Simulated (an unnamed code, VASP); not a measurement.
# Cross-check of WS2 (Tungstenite) between VASP and the unnamed code, part 2 of 2

Aim: how closely do two programs agree when they are given the same cell, functional and k mesh? The cell is taken from a series of VASP runs on this material, whose earlier steps may have relaxed, scaled or displaced it; both programs get it as it stands.

VASP 6.6.1 and the unnamed code.

So far. Step 4 (Side by side): The walks stopped with 0.02 GPa left in the unnamed code and 0.01 GPa in VASP; each walk ends within a tolerance, so the volume difference is uncertain by about these residues over the bulk modulus, most in soft cells.

## 5. The unnamed code: relaxation of cell and atoms, PBEsol

Level of this step: the unnamed code beside VASP: Kohn-Sham DFT, plane waves, PBEsol (unnamed code).

The relaxed volume is the usual yardstick between codes: its relative difference is about their pressure difference at one cell divided by the bulk modulus. The cell compared in this pair holds 54.39 Å³, against 51.29 Å³ for the pair before.

The cell is taken from a series of VASP runs on this material, whose earlier steps may have relaxed, scaled or displaced it; both programs get it as it stands.

The input, input.yaml:

```yaml
crystal:
  lattice:
    - [1.5717910557, 0.9074739892, 6.3551120885]
    - [-1.5717910557, 0.9074739892, 6.3551120885]
    - [0.0, -1.8149479783, 6.3551120885]
  atoms:
    - { symbol: W, position: [0.9993292634, 0.9993292634, 0.9993292634] }
    - { symbol: S, position: [0.5837860953, 0.5837860953, 0.5837860953] }
    - { symbol: S, position: [0.7481846413, 0.7481846413, 0.7481846413] }
hamiltonian:
  xc: pbesol
  pseudopotentials: { kind: paw }
kpoints:
  mp_grid: { grid: [12, 12, 12] }
scf:
  occupations: { method: gaussian, width: 0.03 }
relax:
  f_tol: 0.01
  max_steps: 60
  cell: { stress_tol: 0.05 }
output:
  forces: true
  stress: true
```

On the command line:

```bash
dft run input.yaml --threads 4 --pin off --max-ram 9216MiB --backend cpu --events-out ev --progress --plain --runs-dir out
```

Numbers of over 12 decimals in the logs are rounded to 6 here.

Log:

```text
[...]
Crystal: 3 atoms, lattice volume = 54.388 Å³
Basis set: ecut = 420 eV, 1035 PW (Γ), FFT grids on a1−a3, a2−a3, a3, exchange–correlation on 48×48×90 points (8 copies of the dense FFT grid, shifted against one another)
Bands: 17, of which v1, the nominal top of the filled ones, is band 13 counted from 1 (12 counted from 0)
Symmetry: 6 space group operations
[...]
P = ⅓ Tr σ = 0.0061 GPa (0.061 kbar)
--- Relaxed structure (4 steps of the walk, 3 accepted, 1 SCFs on fresh bases) ---
[...]
cell:  # Å, volume = 54.6358 Å³
    - [1.573771, 0.908617, 6.368014]
    - [-1.573771, 0.908617, 6.368014]
    - [0, -1.817234, 6.368014]
  atoms:
    - { symbol: W, position: [0.999329, 0.999329, 0.999329] }
    - { symbol: S, position: [0.583981, 0.583981, 0.583981] }
    - { symbol: S, position: [0.747990, 0.747990, 0.747990] }
[key lines of the parts left out:]
SCF converged after 5 iterations
Free energy (F): -12029.076454 eV
Fermi energy:    11.637678 eV
```

It took 19 s on 4 threads of Arm Neoverse V1, shared host; peak memory 0.52 GiB; 75 s of CPU time.

## 6. VASP: relaxation of cell and atoms, PBEsol

The same cell, functional, mesh and smearing now go to VASP, with its own data sets and cutoff.

The input, INCAR:

```
SYSTEM = WS2
PREC = Accurate
ENCUT = 450
EDIFF = 1E-07
NELM = 100
ISMEAR = 0
SIGMA = 0.03
LREAL = .FALSE.
ALGO = Normal
GGA = PS
NBANDS = 15
LASPH = .TRUE.
LORBIT = 11
LWAVE = .FALSE.
LCHARG = .FALSE.
KPAR = 4
IBRION = 2
NSW = 50
ISIF = 3
EDIFFG = -0.002
```

The input, POSCAR:

```
WS2
1.0
    1.5717910557      0.9074739892      6.3551120885
   -1.5717910557      0.9074739892      6.3551120885
    0.0000000000     -1.8149479783      6.3551120885
W S
1 2
Direct
    0.9993292634      0.9993292634      0.9993292634
    0.5837860953      0.5837860953      0.5837860953
    0.7481846413      0.7481846413      0.7481846413
```

The input, KPOINTS:

```
Automatic mesh
0
Gamma
12 12 12
0 0 0
```

PAW data sets: W and S (PBE family, release 64).

On the command line:

```bash
mpirun -np 4 vasp_std
```

Log:

```text
[banner, memory and clock lines left out]
running    4 mpi-ranks, on    1 nodes
[...]
|                                                                             |
|               ----> ADVICE to this user running VASP <----                  |
|                                                                             |
|     You enforced a specific xc type in the INCAR file but a different       |
|     [... a line on the potential file left out ...]
|     I HOPE YOU KNOW WHAT YOU ARE DOING!                                     |
|                                                                             |

 LDA part: xc-table for (Slater+PW92), standard interpolation
 POSCAR, INCAR and KPOINTS ok, starting setup
[...]
entering main loop
       N       E                     dE             d eps       ncg     rms          rms(c)
DAV:   1     0.702823083648E+02    0.70282E+02   -0.74119E+03  5782   0.931E+02
DAV:   2    -0.217271821466E+02   -0.92009E+02   -0.86249E+02  7464   0.215E+02
DAV:   3    -0.265944908545E+02   -0.48673E+01   -0.48256E+01  7616   0.493E+01
DAV:   4    -0.266559823897E+02   -0.61492E-01   -0.61466E-01  7147   0.627E+00
[...]
DAV:  13    -0.253305922913E+02   -0.11779E-04   -0.18514E-05  7595   0.278E-02    0.141E-02
DAV:  14    -0.253305928746E+02   -0.58331E-06   -0.17060E-06  7931   0.904E-03    0.385E-03
DAV:  15    -0.253305929550E+02   -0.80419E-07   -0.31952E-07  7672   0.368E-03
   1 F= -.25330593E+02 E0= -.25330593E+02  d E =-.253306E+02
[...]
reached required accuracy - stopping structural energy minimisation
```

OUTCAR, selected parts (step 6):

```text
  Total       -0.0013253     -0.0013253     -0.0003093      0.0000000     -0.0000000      0.0000000
  in kB       -0.0390400     -0.0390400     -0.0091122      0.0000000     -0.0000000      0.0000000
  external PRESSURE =      -0.0290640 kB  Pullay stress =       0.0000000 kB

 POSITION                                       TOTAL-FORCE (eV/Angst)
 -----------------------------------------------------------------------------------
      0.00000      0.00000     19.05255         0.000000     -0.000000     -0.000284
      0.00000      0.00000     11.13008         0.000000      0.000000      0.000867
      0.00000      0.00000     14.26439         0.000000     -0.000000     -0.000583
 -----------------------------------------------------------------------------------
    total drift:                                0.000000      0.000000     -0.000077

  FREE ENERGIE OF THE ION-ELECTRON SYSTEM (eV)
  ---------------------------------------------------
  free  energy   TOTEN  =       -25.3305929550 eV

  energy  without entropy=      -25.3305929550  energy(sigma->0) =      -25.33059296

[... 2 parts as in an earlier step ...]

[... 2 further parts left out ...]
[key lines of the parts left out:]
E-fermi :   6.0565
```

## 7. Side by side

What differs besides the data sets and the points named for the pairs above, as far as they apply: the unnamed code makes its cores anew for this functional, VASP keeps those of its PBE data sets. Total energies have different zeros and are not compared.

Compared:

| quantity | unnamed code | VASP | difference |
| --- | --- | --- | --- |
| volume (Å³) | 54.64 | 54.39 | +0.46 % |
| edge a after relaxation, in the typed setting (Å) | 6.622 | 6.609 | +0.20 % |

The walks stopped with 0.01 GPa left in the unnamed code and 0.00 GPa in VASP; each walk ends within a tolerance, so the volume difference is uncertain by about these residues over the bulk modulus, most in soft cells.

## 8. Results

```json
{
  "difference in volume (relaxation of cell and atoms, LDA)": "0.20 %",
  "difference in volume (relaxation of cell and atoms, PBEsol)": "0.46 %"
}
```

The difference in volume is 0.46 % (relaxation of cell and atoms, PBEsol), within the 1.2 % picked in this series as the mark of a large difference, as far as the stopping tolerances let one tell. How closely two codes agree says nothing of how well the functional describes the real material.

[Lines on the potential files, build, host, timing and source positions are cut from VASP's logs without a mark.]

[Logs are printed without paths, hosts, clocks, repeated set-up lines and the standing remarks that a program may print on its own settings, such as how far it seeks lower states.]

[Hosts, paths, dates, database ids (printed as entryN), source tags and the programs' standing remarks are cut or masked in the printed files.]
